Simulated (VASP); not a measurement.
# SnBi3 (Fm-3m) in VASP: further runs

The runs below take SnBi3 through single point, with r2SCAN.

Program: VASP 6.6.1. These are calculated values, not measurements. Logs are shortened: lines on timing, memory, paths and dates and some standing lists are left out, and cuts for length are marked.

## Step 1: The cell of the first run

Symmetry: Fm-3m, No. 225, cubic system. The conventional cell has a = 7.773 Å, b = 7.773 Å, c = 7.773 Å, α = 90.00°, β = 90.00°, γ = 90.00°. Sn (site symmetry m-3m) has 14 Bi at 3.37 to 3.89 Å within 4.4 Å. Bi (site symmetry -43m) has 4 Sn at 3.37 Å and 10 Bi at 3.37 to 3.89 Å within 4.4 Å. Bi (site symmetry m-3m) has 8 Bi at 3.37 Å and 6 Sn at 3.89 Å within 4.4 Å.

## Step 2: Single point, r2SCAN (29.36 Å³/atom)

POSCAR

```
SnBi3
1.0
    0.0000000000      3.8866399620      3.8866399620
    3.8866399620      0.0000000000      3.8866399620
    3.8866399620      3.8866399620      0.0000000000
Sn Bi
1 3
Direct
    0.0000000000      0.0000000000      0.0000000000
    0.2500000000      0.2500000000      0.2500000000
    0.7500000000      0.7500000000      0.7500000000
    0.5000000000      0.5000000000      0.5000000000
```

INCAR.step1

```
SYSTEM = SnBi3
PREC     = Accurate       ! precision mode
ENCUT    = 520            ! plane-wave cutoff, eV
ISMEAR   = 0              ! smearing method
SIGMA    = 0.1            ! smearing width, eV
LREAL    = .False.        ! projectors in reciprocal space
LASPH    = .True.         ! aspherical terms in the spheres
NELM     = 60             ! most SCF steps
NBANDS   = 38             ! bands
GGA      = PE             ! functional
ALGO     = Normal         ! electronic algorithm
EDIFF    = 1E-4           ! SCF threshold, eV
LWAVE    = .True.         ! write WAVECAR
LCHARG   = .False.        ! write CHGCAR
```

INCAR.step2

```
SYSTEM = SnBi3
PREC     = Accurate       ! precision mode
ENCUT    = 520            ! plane-wave cutoff, eV
EDIFF    = 1E-6           ! SCF threshold, eV
ISMEAR   = 0              ! smearing method
SIGMA    = 0.1            ! smearing width, eV
LREAL    = .False.        ! projectors in reciprocal space
LASPH    = .True.         ! aspherical terms in the spheres
NELM     = 60             ! most SCF steps
ALGO     = Normal         ! electronic algorithm
ISIF     = 2              ! what is computed and relaxed
LWAVE    = .False.        ! write WAVECAR
LCHARG   = .False.        ! write CHGCAR
METAGGA  = R2SCAN         ! meta-GGA
LMIXTAU  = .True.       
NBANDS   = 38             ! bands
ISTART   = 1
```

KPOINTS

```
regular mesh
0
Gamma
  10 10 10
  0 0 0
```

Potentials or basis: VASP PAW PBE potentials, release 64 (Sn_d, Bi_d).

The run is started by

```console
> cat potpaw_PBE.64/Sn_d/POTCAR potpaw_PBE.64/Bi_d/POTCAR > POTCAR
> cp INCAR.step1 INCAR
> mpirun -np 1 vasp_std > vasp.out
> cp INCAR.step2 INCAR
> mpirun -np 1 vasp_std > vasp.out
```

OUTCAR:

```text
SYSTEM = SnBi3
   PREC = Accurate
   ENCUT = 520
   EDIFF = 1E-6
   ISMEAR = 0
   LREAL = .False.
   LASPH = .True.
   NELM = 60
   ISIF = 2
   METAGGA = R2SCAN
   ISTART = 1

 ion  position               nearest neighbor table
   1  0.000  0.000  0.000-   3 3.37   3 3.37   3 3.37   2 3.37   2 3.37   2 3.37   3 3.37   2 3.37

   2  0.250  0.250  0.250-   1 3.37   1 3.37   1 3.37   4 3.37   4 3.37   4 3.37   4 3.37   1 3.37
                             3 3.89   3 3.89   3 3.89   3 3.89   3 3.89   3 3.89
   3  0.750  0.750  0.750-   4 3.37   4 3.37   4 3.37   1 3.37   1 3.37   1 3.37   4 3.37   1 3.37
                             2 3.89   2 3.89   2 3.89   2 3.89   2 3.89   2 3.89
   4  0.500  0.500  0.500-   2 3.37   2 3.37   2 3.37   3 3.37   3 3.37   3 3.37   3 3.37   2 3.37

  LATTYP: Found a face centered cubic cell.
 ALAT       =     7.7732799240

  Lattice vectors:

 A1 = (   0.0000000000,   3.8866399620,   3.8866399620)
 A2 = (   3.8866399620,   0.0000000000,   3.8866399620)
 A3 = (   3.8866399620,   3.8866399620,   0.0000000000)

Analysis of symmetry for initial positions (statically):
=====================================================================
 Subroutine PRICEL returns:
 Original cell was already a primitive cell.

 Routine SETGRP: Setting up the symmetry group for a
 face centered cubic supercell.

 Subroutine GETGRP returns: Found 48 space group operations
 (whereof 48 operations were pure point group operations)
 out of a pool of 48 trial point group operations.

The static configuration has the point symmetry O_h .

Analysis of symmetry for dynamics (positions and initial velocities):
=====================================================================
 Subroutine PRICEL returns:
 Original cell was already a primitive cell.

 Routine SETGRP: Setting up the symmetry group for a
 face centered cubic supercell.

 Subroutine GETGRP returns: Found 48 space group operations
 (whereof 48 operations were pure point group operations)
 out of a pool of 48 trial point group operations.

The dynamic configuration has the point symmetry O_h .

 Subroutine INISYM returns: Found 48 space group operations
 (whereof 48 operations are pure point group operations),
 and found     1 'primitive' translations

----------------------------------------------------------------------------------------

                                     Primitive cell

  volume of cell :     117.4229

  direct lattice vectors                    reciprocal lattice vectors
     0.000000000  3.886639962  3.886639962    -0.128645824  0.128645824  0.128645824
     3.886639962  0.000000000  3.886639962     0.128645824 -0.128645824  0.128645824
     3.886639962  3.886639962  0.000000000     0.128645824  0.128645824 -0.128645824

  length of vectors
     5.496538946  5.496538946  5.496538946     0.222821103  0.222821103  0.222821103

  position of ions in fractional coordinates (direct lattice)
     0.000000000  0.000000000  0.000000000
     0.250000000  0.250000000  0.250000000
     0.750000000  0.750000000  0.750000000
     0.500000000  0.500000000  0.500000000

  ion indices of the primitive-cell ions
   primitive index   ion index
                 1           1
                 2           2
                 3           3
                 4           4

----------------------------------------------------------------------------------------

 KPOINTS: regular mesh

Automatic generation of k-mesh.
 Grid dimensions read from file:
 generate k-points for:   10   10   10

 Generating k-lattice:

  Cartesian coordinates                     Fractional coordinates (reciprocal lattice)
    -0.012864582  0.012864582  0.012864582     0.100000000  0.000000000  0.000000000
     0.012864582 -0.012864582  0.012864582     0.000000000  0.100000000  0.000000000
     0.012864582  0.012864582 -0.012864582     0.000000000  0.000000000  0.100000000

  Length of vectors
     0.022282110  0.022282110  0.022282110

  Shift w.r.t. Gamma in fractional coordinates (k-lattice)
     0.000000000  0.000000000  0.000000000

 Subroutine IBZKPT returns following result:
 ===========================================

 Found     47 irreducible k-points:

 Following reciprocal coordinates:
            Coordinates               Weight
  0.000000  0.000000  0.000000      1.000000
  0.100000  0.000000  0.000000      8.000000
  0.200000  0.000000  0.000000      8.000000
  0.300000  0.000000  0.000000      8.000000
  0.400000  0.000000  0.000000      8.000000
  0.500000  0.000000  0.000000      4.000000
[... 16 lines left out ...]
  0.300000  0.300000  0.000000      6.000000
  0.400000  0.300000  0.000000     24.000000
 [... further k-points ...]
   k-points           NKPTS =     47   k-points in BZ     NKDIM =     47   number of bands    NBANDS=     38
   number of dos      NEDOS =    301   number of ions     NIONS =      4
   total plane-waves  NPLWV =  74088
   dimension x,y,z NGX =    42 NGY =   42 NGZ =   42
   dimension x,y,z NGXF=    84 NGYF=   84 NGZF=   84
   ions per type =               1   3
   NGX,Y,Z   is equivalent  to a cutoff of  12.70, 12.70, 12.70 a.u.
   NGXF,Y,Z  is equivalent  to a cutoff of  25.41, 25.41, 25.41 a.u.
 SYSTEM =  SnBi3
   PREC   = accura    normal or accurate (medium, high low for compatibility)
   ISTART =      1    job   : 0-new  1-cont  2-samecut
   ICHARG =      0    charge: 1-file 2-atom 10-const
   ISPIN  =      1    spin polarized calculation?
   LNONCOLLINEAR =      F non collinear calculations
   LSORBIT =      F    spin-orbit coupling
   LASPH  =      T    aspherical Exc in radial PAW
   ENCUT  =  520.0 eV  38.22 Ry    6.18 a.u.  10.22 10.22 10.22*2*pi/ulx,y,z
   NELM   =     60;   NELMIN=  2; NELMDL=  0     # of ELM steps
   EDIFF  = 0.1E-05   stopping-criterion for ELM
   LREAL  =      F    real-space projection
   EDIFFG = 0.1E-04   stopping-criterion for IOM
   NSW    =      0    number of steps for IOM
   IBRION =     -1    ionic relax: 0-MD 1-quasi-New 2-CG
   NFREE  =      0    steps in history (QN), initial steepest desc. (CG)
   ISIF   =      2    stress and relaxation
   ISYM   =      2    0-nonsym 1-usesym 2-fastsym
   POTIM  = 0.5000    time-step for ionic-motion
   TEBEG  =    0.0;   TEEND  =   0.0 temperature during run
   PSTRESS=    0.0 pullay stress
   NELECT =      59.0000    total number of electrons
   NUPDOWN=      -1.0000    fix difference up-down
   EMIN   =  10.00;   EMAX   =-10.00  energy-range for DOS
   EFERMI =   0.00;   METHOD = LEGACY
   ISMEAR =     0;   SIGMA  =   0.10  broadening in eV -4-tet -1-fermi 0-gaus
   EFERMI_NEDOS =   21; number of points for ismear=-14 and -15
   IALGO  =     38    algorithm
   IMIX   =      4    mixing-type and parameters
     AMIX     =   0.40;   BMIX     =  1.00
     AMIX_MAG =   1.60;   BMIX_MAG =  1.00
  volume/ion in A,a.u.               =      29.36       198.10
  Fermi-wavevector in a.u.,A,eV,Ry     =   1.301491  2.459461 23.046623  1.693879
  Thomas-Fermi vector in A             =   2.432621
   LORBIT       =      0    0 simple, 1 ext, 2 COOP (PROOUT), +10 PAW based schemes
   METAGGA = R2SCAN    functional components
   LHFCALC =     F    Hartree Fock is set to
   AEXX    =    0.0000 exact exchange contribution
   IVDW    =     0    specifies the selected vdW correction
   LEPSILON=     F    determine dielectric tensor
   LRPA    =     F    only Hartree local field effects (RPA)
 non-spin polarized calculation
 Gauss-broadening in eV      SIGMA  =   0.10
  energy-cutoff  :      520.00
  volume of cell :      117.42
 maximum number of plane-waves:      3183
 NGX is ok and might be reduce to    42
   NGX = 21   NGY = 21   NGZ = 21

 number of electron      59.0000023 magnetization

 Free energy of the ion-electron system (eV)
  ---------------------------------------------------
  ext. energy  EPLUGINS =         0.00000000
  ---------------------------------------------------
  free energy    TOTEN  =      -199.26669480 eV

  energy without entropy =     -199.25023734  energy(sigma->0) =     -199.25846607

 E-fermi :   8.1423     XC(G=0): -11.2494

 val. band max:        8.1323016680   @ k =   0.4000   0.3000   0.1000
 cond. band min:       8.1474689896   @ k =   0.3000   0.2000   0.0000
 fundamental gap:      0.0151673215
 Fermi energy:         8.1423087423

 k-point     1 :       0.0000    0.0000    0.0000
  band No.  band energies     occupation
      1     -15.5599      2.00000
      2     -15.5599      2.00000
      3     -15.5599      2.00000
      4     -15.5466      2.00000
      5     -15.5466      2.00000
      6     -15.4454      2.00000
[... 30 lines left out ...]
     37      14.5131      0.00000
     38      14.5131      0.00000

 k-point     2 :       0.1000    0.0000    0.0000
  band No.  band energies     occupation
      1     -15.5620      2.00000
      2     -15.5620      2.00000
      3     -15.5604      2.00000
      4     -15.5438      2.00000
      5     -15.5438      2.00000
      6     -15.4442      2.00000
[... 30 lines left out ...]
     37      14.3587      0.00000
     38      14.3587      0.00000

 k-point     3 :       0.2000    0.0000    0.0000
  band No.  band energies     occupation
      1     -15.5674      2.00000
      2     -15.5674      2.00000
      3     -15.5610      2.00000
      4     -15.5358      2.00000
      5     -15.5358      2.00000
      6     -15.4407      2.00000
[... 30 lines left out ...]
     37      13.8311      0.00000
     38      13.8311      0.00000

 k-point     4 :       0.3000    0.0000    0.0000
  band No.  band energies     occupation
      1     -15.5738      2.00000
      2     -15.5738      2.00000
      3     -15.5593      2.00000
      4     -15.5249      2.00000
      5     -15.5249      2.00000
      6     -15.4360      2.00000
[... 30 lines left out ...]
     37      14.3773      0.00000
     38      14.3773      0.00000
[... 703 lines left out ...]
      4     -15.5234      2.00000
      5     -15.5227      2.00000
      6     -15.4378      2.00000
[... 30 lines left out ...]
     37      14.1495      0.00000
     38      15.3705      0.00000

 k-point    23 :       0.3000    0.3000    0.0000
  band No.  band energies     occupation
      1     -15.5823      2.00000
      2     -15.5823      2.00000
      3     -15.5402      2.00000
      4     -15.5266      2.00000
      5     -15.5193      2.00000
      6     -15.4416      2.00000
[... 30 lines left out ...]
     37      12.9814      0.00000
     38      16.3738      0.00000

 k-point    24 :       0.4000    0.3000    0.0000
  band No.  band energies     occupation
      1     -15.5854      2.00000
      2     -15.5838      2.00000
      3     -15.5399      2.00000
      4     -15.5235      2.00000
      5     -15.5106      2.00000
      6     -15.4392      2.00000
[... 30 lines left out ...]
     37      13.5209      0.00000
     38      16.0598      0.00000

 [... further k-points ...]
[... 5 lines left out ...]
  --------------------------------------------------------------------------------------
  -------------------------------------------------------------------------------------
  Total        1.2246703      1.2246703      1.2246703      0.0000000     -0.0000000      0.0000000
  in kB       16.7100153     16.7100153     16.7100153      0.0000000     -0.0000000      0.0000000
  external PRESSURE =      16.7100153 kB  Pullay stress =       0.0000000 kB

 VOLUME and BASIS-vectors are now :
 -----------------------------------------------------------------------------
  energy-cutoff  :      520.00
  volume of cell :      117.42
      direct lattice vectors                 reciprocal lattice vectors
     0.000000000  3.886639962  3.886639962    -0.128645824  0.128645824  0.128645824
     3.886639962  0.000000000  3.886639962     0.128645824 -0.128645824  0.128645824
     3.886639962  3.886639962  0.000000000     0.128645824  0.128645824 -0.128645824

 POSITION                                       TOTAL-FORCE (eV/Angst)
 -----------------------------------------------------------------------------------
      0.00000      0.00000      0.00000         0.000000     -0.000000     -0.000000
      1.94332      1.94332      1.94332         0.000000      0.000000      0.000000
      5.82996      5.82996      5.82996        -0.000000      0.000000     -0.000000
      3.88664      3.88664      3.88664         0.000000     -0.000000     -0.000000
 -----------------------------------------------------------------------------------
    total drift:                               -0.000000     -0.000000      0.000000

  FREE ENERGIE OF THE ION-ELECTRON SYSTEM (eV)
  ---------------------------------------------------
  free  energy   TOTEN  =      -199.2666947957 eV

  energy  without entropy=     -199.2502373422  energy(sigma->0) =     -199.25846607
```

It took 19 min on 1 thread of Oxide Virtual Turin-like, shared host; peak memory 0.35 GiB.

What came out:

```
Free energy            : -199.2667 eV
Pressure               : 1.7 GPa
Band gap on the k mesh : zero (an odd number of electrons rules out a gap without spin polarisation)
```

Caveat: the PAW data sets were made with another functional, which shifts forces and pressure a little; spin-orbit coupling is left out, which moves the levels of the heavy elements.

## Step 3: Single point, r2SCAN

This run uses another cell than the first one, of 30.26 Å³/atom.

POSCAR

```
SnBi3
1.0
    0.0000000000      3.9263022928      3.9263022928
    3.9263022928      0.0000000000      3.9263022928
    3.9263022928      3.9263022928      0.0000000000
Sn Bi
1 3
Direct
    0.0000000000      0.0000000000      0.0000000000
    0.2500000000      0.2500000000      0.2500000000
    0.7500000000      0.7500000000      0.7500000000
    0.5000000000      0.5000000000      0.5000000000
```

INCAR.step1

```
ALGO = Normal
EDIFF = 1E-4
ENCUT = 520
GGA = PE
ISMEAR = 0
LASPH = T
LCHARG = F
LREAL = F
LWAVE = T
NBANDS = 38
NELM = 60
PREC = Accurate
SIGMA = 0.1
```

INCAR.step2

```
ALGO = Normal
EDIFF = 1E-7
ENCUT = 520
ISIF = 2
ISMEAR = 0
ISTART = 1
LASPH = T
LCHARG = T
LELF = T
LMIXTAU = T
LREAL = F
LVHAR = T
LWAVE = F
METAGGA = R2SCAN
NBANDS = 38
NELM = 60
PREC = Accurate
SIGMA = 0.1
```

KPOINTS

```
k-points
0
Gamma
  10 10 10
```

Potentials or basis: VASP PAW PBE potentials, release 64 (Sn_d, Bi_d).

The run is started by

```console
> cat potpaw_PBE.64/Sn_d/POTCAR potpaw_PBE.64/Bi_d/POTCAR > POTCAR
> cp INCAR.step1 INCAR
> mpirun -np 1 vasp_std > vasp.out
> cp INCAR.step2 INCAR
> mpirun -np 1 vasp_std > vasp.out
```

It took 23 min on 1 thread of Oxide Virtual Turin-like, shared host; peak memory 0.37 GiB.

Results (log left out):

```
Free energy            : -199.2865 eV
Pressure               : 0.0 GPa
Band gap on the k mesh : zero (an odd number of electrons rules out a gap without spin polarisation)
```

Levels at points of the mesh, in eV from the Fermi level:
```csv
k point,band 26,band 27,band 28,band 29,band 30,band 31,band 32,band 33,band 34,band 35
"(0.00, 0.00, 0.00)",-2.34,-2.34,-2.14,-2.14,-2.14,-1.33,-1.33,-1.33,4.14,4.14
"(0.50, 0.00, 0.00)",-3.27,-2.78,-2.78,-1.03,-0.89,2.10,2.10,2.66,2.66,3.50
"(0.50, 0.50, 0.00)",-5.08,-0.26,0.20,1.00,1.00,1.53,1.53,1.84,2.55,4.36
```

Caveat: the PAW data sets were made with another functional, which shifts forces and pressure a little; spin-orbit coupling is left out, which moves the levels of the heavy elements.

## Step 4: Single point, r2SCAN

This run uses another cell than the first one, of 30.26 Å³/atom.

POSCAR is that of step 3.

INCAR.step1

```
SYSTEM = SnBi3
PREC = Accurate
ENCUT = 520
ISMEAR = 0
SIGMA = 0.1
LREAL = .FALSE.
LASPH = .TRUE.
NELM = 60
NBANDS = 38
GGA = PE
ALGO = Normal
EDIFF = 1E-4
LWAVE = .TRUE.
LCHARG = .FALSE.
```

INCAR.step2

```
SYSTEM = SnBi3
PREC = Accurate
ENCUT = 520
EDIFF = 1E-6
ISMEAR = 0
SIGMA = 0.1
LREAL = .FALSE.
LASPH = .TRUE.
NELM = 60
ALGO = Normal
ISIF = 2
LWAVE = .FALSE.
LCHARG = .FALSE.
METAGGA = R2SCAN
LMIXTAU = .TRUE.
NBANDS = 38
ISTART = 1
```

KPOINTS

```
Automatic mesh
0
G
  10 10 10
  0 0 0
```

The run is started by

```console
> cat potpaw_PBE.64/Sn_d/POTCAR potpaw_PBE.64/Bi_d/POTCAR > POTCAR
> cp INCAR.step1 INCAR
> mpirun -np 1 vasp_std > vasp.out
> cp INCAR.step2 INCAR
> mpirun -np 1 vasp_std > vasp.out
```

Run time: 19 min. Hardware: 1 thread of Oxide Virtual Turin-like, shared host; peak memory 0.36 GiB.

Results (log left out):

| Quantity | Value |
| --- | --- |
| Free energy | -199.2865 eV |
| Pressure | 0.0 GPa |
| Band gap on the k mesh | zero (an odd number of electrons rules out a gap without spin polarisation) |

Levels at points of the mesh, in eV from the Fermi level:
```
           k point  band 26  band 27  band 28  band 29  band 30  band 31  band 32  band 33  band 34  band 35
(0.00, 0.00, 0.00)    -2.34    -2.34    -2.14    -2.14    -2.14    -1.33    -1.33    -1.33     4.14     4.14
(0.50, 0.00, 0.00)    -3.27    -2.78    -2.78    -1.03    -0.89     2.10     2.10     2.66     2.66     3.50
(0.50, 0.50, 0.00)    -5.08    -0.26     0.20     1.00     1.00     1.53     1.53     1.84     2.55     4.36
```

Caveat: the PAW data sets were made with another functional, which shifts forces and pressure a little; spin-orbit coupling is left out, which moves the levels of the heavy elements.
